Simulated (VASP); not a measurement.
# ScZn (Pm-3m) in VASP: settings compared

ScZn is run at these levels: LDA, PBEsol, PBEsol+D3(BJ); tasks: relaxation of cell and atoms.

Everything below comes from runs of VASP 6.6.1. Logs are shortened: lines on timing, memory, paths and dates and some standing lists are left out, and cuts for length are marked.

### 1 The cell of the first run

Symmetry: Pm-3m, No. 221, cubic system. The conventional cell has a = 3.350 Å, b = 3.350 Å, c = 3.350 Å, α = 90.00°, β = 90.00°, γ = 90.00°. Sc (site symmetry m-3m) has 8 Zn at 2.90 Å and 6 Sc at 3.35 Å within 3.8 Å. Zn (site symmetry m-3m) has 8 Sc at 2.90 Å and 6 Zn at 3.35 Å within 3.8 Å.

### 2 Relaxation of cell and atoms, LDA

INCAR reads:

```
SYSTEM = ScZn
PREC     = Accurate       ! precision mode
ENCUT    = 500            ! plane-wave cutoff, eV
EDIFF    = 1E-7           ! SCF threshold, eV
ISMEAR   = 1              ! smearing method
SIGMA    = 0.1            ! smearing width, eV
LREAL    = .False.        ! projectors in reciprocal space
LASPH    = .True.         ! aspherical terms in the spheres
NELM     = 120            ! most SCF steps
ALGO     = Normal         ! electronic algorithm
ISIF     = 3              ! what is computed and relaxed
LWAVE    = .False.        ! write WAVECAR
LCHARG   = .False.        ! write CHGCAR
IBRION   = 2              ! ionic algorithm
NSW      = 60             ! ionic steps
EDIFFG   = -0.01          ! ionic threshold
GGA_COMPAT= .False.      
NELMIN   = 4
```

KPOINTS reads:

```
regular mesh
0
Gamma
  10 10 10
  0 0 0
```

POSCAR reads:

```
ScZn
1.0
    3.3500000000      0.0000000000      0.0000000000
    0.0000000000      3.3500000000      0.0000000000
    0.0000000000      0.0000000000      3.3500000000
Sc Zn
1 1
Direct
    0.0000000000      0.0000000000      0.0000000000
    0.5000000000      0.5000000000      0.5000000000
```

Potentials or basis: VASP PAW LDA potentials, release 64 (Sc_sv, Zn).

On the command line:

```
$ cat potpaw_LDA.64/Sc_sv/POTCAR potpaw_LDA.64/Zn/POTCAR > POTCAR
$ mpirun -np 1 vasp_std > vasp.out
```

OUTCAR:

```text
SYSTEM = ScZn
   PREC = Accurate
   ENCUT = 500
   EDIFF = 1E-7
   ISMEAR = 1
   LREAL = .False.
   LASPH = .True.
   NELM = 120
   ISIF = 3
   IBRION = 2
   NSW = 60
   EDIFFG = -0.01
   NELMIN = 4

 ion  position               nearest neighbor table
   1  0.000  0.000  0.000-   2 2.90   2 2.90   2 2.90   2 2.90   2 2.90   2 2.90   2 2.90   2 2.90

   2  0.500  0.500  0.500-   1 2.90   1 2.90   1 2.90   1 2.90   1 2.90   1 2.90   1 2.90   1 2.90

  LATTYP: Found a simple cubic cell.
 ALAT       =     3.3500000000

  Lattice vectors:

 A1 = (   3.3500000000,   0.0000000000,   0.0000000000)
 A2 = (   0.0000000000,   3.3500000000,   0.0000000000)
 A3 = (   0.0000000000,   0.0000000000,   3.3500000000)

Analysis of symmetry for initial positions (statically):
=====================================================================
 Subroutine PRICEL returns:
 Original cell was already a primitive cell.

 Routine SETGRP: Setting up the symmetry group for a
 simple cubic supercell.

 Subroutine GETGRP returns: Found 48 space group operations
 (whereof 48 operations were pure point group operations)
 out of a pool of 48 trial point group operations.

The static configuration has the point symmetry O_h .

Analysis of symmetry for dynamics (positions and initial velocities):
=====================================================================
 Subroutine PRICEL returns:
 Original cell was already a primitive cell.

 Routine SETGRP: Setting up the symmetry group for a
 simple cubic supercell.

 Subroutine GETGRP returns: Found 48 space group operations
 (whereof 48 operations were pure point group operations)
 out of a pool of 48 trial point group operations.

The dynamic configuration has the point symmetry O_h .

 Subroutine INISYM returns: Found 48 space group operations
 (whereof 48 operations are pure point group operations),
 and found     1 'primitive' translations

----------------------------------------------------------------------------------------

                                     Primitive cell

  volume of cell :      37.5954

  direct lattice vectors                    reciprocal lattice vectors
     3.350000000  0.000000000  0.000000000     0.298507463  0.000000000  0.000000000
     0.000000000  3.350000000  0.000000000     0.000000000  0.298507463  0.000000000
     0.000000000  0.000000000  3.350000000     0.000000000  0.000000000  0.298507463

  length of vectors
     3.350000000  3.350000000  3.350000000     0.298507463  0.298507463  0.298507463

  position of ions in fractional coordinates (direct lattice)
     0.000000000  0.000000000  0.000000000
     0.500000000  0.500000000  0.500000000

  ion indices of the primitive-cell ions
   primitive index   ion index
                 1           1
                 2           2

----------------------------------------------------------------------------------------

 KPOINTS: regular mesh

Automatic generation of k-mesh.
 Grid dimensions read from file:
 generate k-points for:   10   10   10

 Generating k-lattice:

  Cartesian coordinates                     Fractional coordinates (reciprocal lattice)
     0.029850746  0.000000000  0.000000000     0.100000000  0.000000000  0.000000000
     0.000000000  0.029850746  0.000000000     0.000000000  0.100000000  0.000000000
     0.000000000  0.000000000  0.029850746     0.000000000  0.000000000  0.100000000

  Length of vectors
     0.029850746  0.029850746  0.029850746

  Shift w.r.t. Gamma in fractional coordinates (k-lattice)
     0.000000000  0.000000000  0.000000000

 Subroutine IBZKPT returns following result:
 ===========================================

 Found     56 irreducible k-points:

 Following reciprocal coordinates:
            Coordinates               Weight
  0.000000  0.000000  0.000000      1.000000
  0.100000  0.000000  0.000000      6.000000
  0.200000  0.000000  0.000000      6.000000
  0.300000  0.000000  0.000000      6.000000
  0.400000  0.000000  0.000000      6.000000
  0.500000  0.000000  0.000000      3.000000
[... 16 lines left out ...]
  0.200000  0.100000  0.100000     24.000000
  0.300000  0.100000  0.100000     24.000000
 [... further k-points ...]
   k-points           NKPTS =     56   k-points in BZ     NKDIM =     56   number of bands    NBANDS=     15
   number of dos      NEDOS =    301   number of ions     NIONS =      2
   total plane-waves  NPLWV =  13824
   dimension x,y,z NGX =    24 NGY =   24 NGZ =   24
   dimension x,y,z NGXF=    48 NGYF=   48 NGZF=   48
   ions per type =               1   1
   NGX,Y,Z   is equivalent  to a cutoff of  11.91, 11.91, 11.91 a.u.
   NGXF,Y,Z  is equivalent  to a cutoff of  23.82, 23.82, 23.82 a.u.
 SYSTEM =  ScZn
   PREC   = accura    normal or accurate (medium, high low for compatibility)
   ISTART =      0    job   : 0-new  1-cont  2-samecut
   ICHARG =      2    charge: 1-file 2-atom 10-const
   ISPIN  =      1    spin polarized calculation?
   LNONCOLLINEAR =      F non collinear calculations
   LSORBIT =      F    spin-orbit coupling
   LASPH  =      T    aspherical Exc in radial PAW
   ENCUT  =  500.0 eV  36.75 Ry    6.06 a.u.   6.11  6.11  6.11*2*pi/ulx,y,z
   NELM   =    120;   NELMIN=  4; NELMDL= -5     # of ELM steps
   EDIFF  = 0.1E-06   stopping-criterion for ELM
   LREAL  =      F    real-space projection
   EDIFFG = -.1E-01   stopping-criterion for IOM
   NSW    =     60    number of steps for IOM
   IBRION =      2    ionic relax: 0-MD 1-quasi-New 2-CG
   NFREE  =      1    steps in history (QN), initial steepest desc. (CG)
   ISIF   =      3    stress and relaxation
   ISYM   =      2    0-nonsym 1-usesym 2-fastsym
   POTIM  = 0.5000    time-step for ionic-motion
   TEBEG  =    0.0;   TEEND  =   0.0 temperature during run
   PSTRESS=    0.0 pullay stress
   NELECT =      23.0000    total number of electrons
   NUPDOWN=      -1.0000    fix difference up-down
   EMIN   =  10.00;   EMAX   =-10.00  energy-range for DOS
   EFERMI =   0.00;   METHOD = LEGACY
   ISMEAR =     1;   SIGMA  =   0.10  broadening in eV -4-tet -1-fermi 0-gaus
   EFERMI_NEDOS =   21; number of points for ismear=-14 and -15
   IALGO  =     38    algorithm
   IMIX   =      4    mixing-type and parameters
     AMIX     =   0.40;   BMIX     =  1.00
     AMIX_MAG =   1.60;   BMIX_MAG =  1.00
  volume/ion in A,a.u.               =      18.80       126.85
  Fermi-wavevector in a.u.,A,eV,Ry     =   1.389758  2.626263 26.278678  1.931428
  Thomas-Fermi vector in A             =   2.513758
   LORBIT       =      0    0 simple, 1 ext, 2 COOP (PROOUT), +10 PAW based schemes
   GGA     = CA    functional components
   LHFCALC =     F    Hartree Fock is set to
   AEXX    =    0.0000 exact exchange contribution
   IVDW    =     0    specifies the selected vdW correction
   LEPSILON=     F    determine dielectric tensor
   LRPA    =     F    only Hartree local field effects (RPA)
 conjugate gradient relaxation of ions
 non-spin polarized calculation
 Methfessel and Paxton  Order N= 1 SIGMA  =   0.10
  energy-cutoff  :      500.00
  volume of cell :       37.60
 maximum number of plane-waves:       972
   NGX = 13   NGY = 13   NGZ = 13

--------------------------------------- Ionic step        1  -------------------------------------------

 number of electron      22.9999980 magnetization

 Free energy of the ion-electron system (eV)
  ---------------------------------------------------
  ext. energy  EPLUGINS =         0.00000000
  ---------------------------------------------------
  free energy    TOTEN  =        -9.33718191 eV

  energy without entropy =       -9.33747874  energy(sigma->0) =       -9.33728085

 E-fermi :   3.4300     XC(G=0): -11.1013

 val. band max:        3.4278920306   @ k =   0.1000   0.0000   0.0000
 cond. band min:       3.4328242247   @ k =   0.5000   0.3000   0.1000
 fundamental gap:      0.0049321941
 Fermi energy:         3.4299917483

 k-point     1 :       0.0000    0.0000    0.0000
  band No.  band energies     occupation
      1     -45.6611      2.00000
      2     -24.5471      2.00000
      3     -24.5471      2.00000
      4     -24.5471      2.00000
      5      -4.1567      2.00000
      6      -3.8003      2.00000
      7      -3.8003      2.00000
      8      -3.5192      2.00000
      9      -3.5192      2.00000
     10      -3.5192      2.00000
     11       3.4825      0.23245
     12       3.4825      0.23245
     13       6.2691      0.00000
     14       6.2691      0.00000
     15       6.2691      0.00000
[... 472 lines left out ...]
 POSITION                                       TOTAL-FORCE (eV/Angst)
 -----------------------------------------------------------------------------------
      0.00000      0.00000      0.00000         0.000000      0.000000      0.000000
      1.61637      1.61637      1.61637        -0.000000     -0.000000      0.000000
 -----------------------------------------------------------------------------------
    total drift:                                0.000000      0.000000     -0.000000

  FREE ENERGIE OF THE ION-ELECTRON SYSTEM (eV)
  ---------------------------------------------------
  free  energy   TOTEN  =        -9.3894546191 eV

  energy  without entropy=       -9.3884475119  energy(sigma->0) =       -9.38911892

--------------------------------------- Ionic step        3  -------------------------------------------

 number of electron      22.9999995 magnetization

 Free energy of the ion-electron system (eV)
  ---------------------------------------------------
  ext. energy  EPLUGINS =         0.00000000
  ---------------------------------------------------
  free energy    TOTEN  =        -9.39684265 eV

  energy without entropy =       -9.39620779  energy(sigma->0) =       -9.39663103

 E-fermi :   3.9330     XC(G=0): -11.4855

 val. band max:        3.9244395316   @ k =   0.1000   0.0000   0.0000
 cond. band min:       3.9362937058   @ k =   0.5000   0.3000   0.1000
 fundamental gap:      0.0118541743
 Fermi energy:         3.9329923702

 k-point     1 :       0.0000    0.0000    0.0000
  band No.  band energies     occupation
      1     -44.9300      2.00000
      2     -23.8089      2.00000
      3     -23.8089      2.00000
      4     -23.8089      2.00000
      5      -3.9784      2.00000
      6      -3.4691      2.00000
      7      -3.4691      2.00000
      8      -3.1234      2.00000
      9      -3.1234      2.00000
     10      -3.1234      2.00000
     11       3.9760      0.34089
     12       3.9760      0.34089
     13       7.0678      0.00000
     14       7.0678      0.00000
     15       7.0678      0.00000
[... 436 lines left out ...]
 POSITION                                       TOTAL-FORCE (eV/Angst)
 -----------------------------------------------------------------------------------
      0.00000      0.00000      0.00000         0.000000      0.000000      0.000000
      1.63096      1.63096      1.63096        -0.000000     -0.000000      0.000000
 -----------------------------------------------------------------------------------
    total drift:                                0.000000      0.000000     -0.000000

  FREE ENERGIE OF THE ION-ELECTRON SYSTEM (eV)
  ---------------------------------------------------
  free  energy   TOTEN  =        -9.3968426521 eV

  energy  without entropy=       -9.3962077934  energy(sigma->0) =       -9.39663103

 reached required accuracy - stopping structural energy minimisation
```

It took 86 s on 1 thread of Intel Xeon 8259CL, shared host; peak memory 0.16 GiB.

What came out:

- Free energy: -9.3968 eV
- Relaxed volume: 17.35 Å³/atom
- Relaxed cell: a = 3.262 Å, b = 3.262 Å, c = 3.262 Å, α = 90.00°, β = 90.00°, γ = 90.00°
- Space group after relaxing (to 0.1 Å): Pm-3m (No. 221)
- Energy gained by relaxing: 29.8 meV/atom
- Ionic steps: 3
- Pressure after relaxing: 0.0 GPa
- Band gap on the k mesh: zero (an odd number of electrons rules out a gap without spin polarisation)

The path:
```
step  energy change (eV)  largest force (eV/Å)  pressure (GPa)  volume (Å³)
   1              0.0000                0.0000           -6.18        37.60
   2             -0.0523                0.0000            2.63        33.78
   3             -0.0597                0.0000            0.00        34.71
```

Final structure:
```
Sc Zn
1.0
     3.26192    0.00000    0.00000
     0.00000    3.26192    0.00000
     0.00000    0.00000    3.26192
Sc Zn
1 1
Direct
  0.00000 0.00000 0.00000
  0.50000 0.50000 0.50000
```

Levels at points of the mesh, in eV from the Fermi level:
```csv
k point,band 9,band 10,band 11,band 12,band 13,band 14,band 15
"(0.00, 0.00, 0.00)",-7.06,-7.06,0.04,0.04,3.13,3.13,3.13
"(0.50, 0.00, 0.00)",-7.02,-4.46,-3.74,0.32,1.24,1.24,3.16
"(0.50, 0.50, 0.00)",-6.85,-3.72,-0.51,-0.51,0.29,2.26,2.26
"(0.50, 0.50, 0.50)",-6.85,-1.87,-1.87,-1.87,0.99,3.99,3.99
```

### 3 Relaxation of cell and atoms, PBEsol

INCAR reads:

```
SYSTEM = ScZn
ALGO = Normal
EDIFF = 1E-7
EDIFFG = -0.01
ENCUT = 500
GGA = PS
GGA_COMPAT = .False.
IBRION = 2
ISIF = 3
ISMEAR = 1
LASPH = .True.
LCHARG = .False.
LREAL = .False.
LWAVE = .False.
NELM = 120
NELMIN = 4
NSW = 60
PREC = Accurate
SIGMA = 0.1
```

KPOINTS reads:

```
k-points
0
Gamma
  10 10 10
  0 0 0
```

POSCAR is that of step 2.

Potentials or basis: VASP PAW PBE potentials, release 64 (Sc_sv, Zn).

On the command line:

```
$ cat potpaw_PBE.64/Sc_sv/POTCAR potpaw_PBE.64/Zn/POTCAR > POTCAR
$ mpirun -np 1 vasp_std > vasp.out
```

It took 90 s on 1 thread of Intel Xeon 8259CL, shared host; peak memory 0.16 GiB.

The run converged. Its results:

```
Free energy                           : -8.9596 eV
Relaxed volume                        : 18.04 Å³/atom
Relaxed cell                          : a = 3.305 Å, b = 3.305 Å, c = 3.305 Å, α = 90.00°, β = 90.00°, γ = 90.00°
Space group after relaxing (to 0.1 Å) : Pm-3m (No. 221)
Energy gained by relaxing             : 7.6 meV/atom
Ionic steps                           : 3
Pressure after relaxing               : 0.0 GPa
Band gap on the k mesh                : zero (an odd number of electrons rules out a gap without spin polarisation)
```

Step by step:
| step | energy change (eV) | largest force (eV/Å) | pressure (GPa) | volume (Å³) |
| --- | --- | --- | --- | --- |
| 1 | 0.0000 | 0.0000 | -3.10 | 37.60 |
| 2 | -0.0138 | 0.0000 | 1.05 | 35.65 |
| 3 | -0.0152 | 0.0000 | 0.01 | 36.09 |

Final structure:
```
Sc Zn
1.0
     3.30456    0.00000    0.00000
     0.00000    3.30456    0.00000
     0.00000    0.00000    3.30456
Sc Zn
1 1
Direct
  0.00000 0.00000 0.00000
  0.50000 0.50000 0.50000
```

Levels at points of the mesh, in eV from the Fermi level:
```csv
k point,band 9,band 10,band 11,band 12,band 13,band 14,band 15
"(0.00, 0.00, 0.00)",-6.90,-6.90,0.07,0.07,3.04,3.04,3.04
"(0.50, 0.00, 0.00)",-6.86,-4.44,-3.71,0.35,1.24,1.24,3.06
"(0.50, 0.50, 0.00)",-6.71,-3.62,-0.59,-0.59,0.26,2.19,2.19
"(0.50, 0.50, 0.50)",-6.70,-1.78,-1.78,-1.78,0.92,3.86,3.86
```

Caveat: the PAW data sets were made with another functional, which shifts forces and pressure a little.

(Part 1 of 2 ends here.)
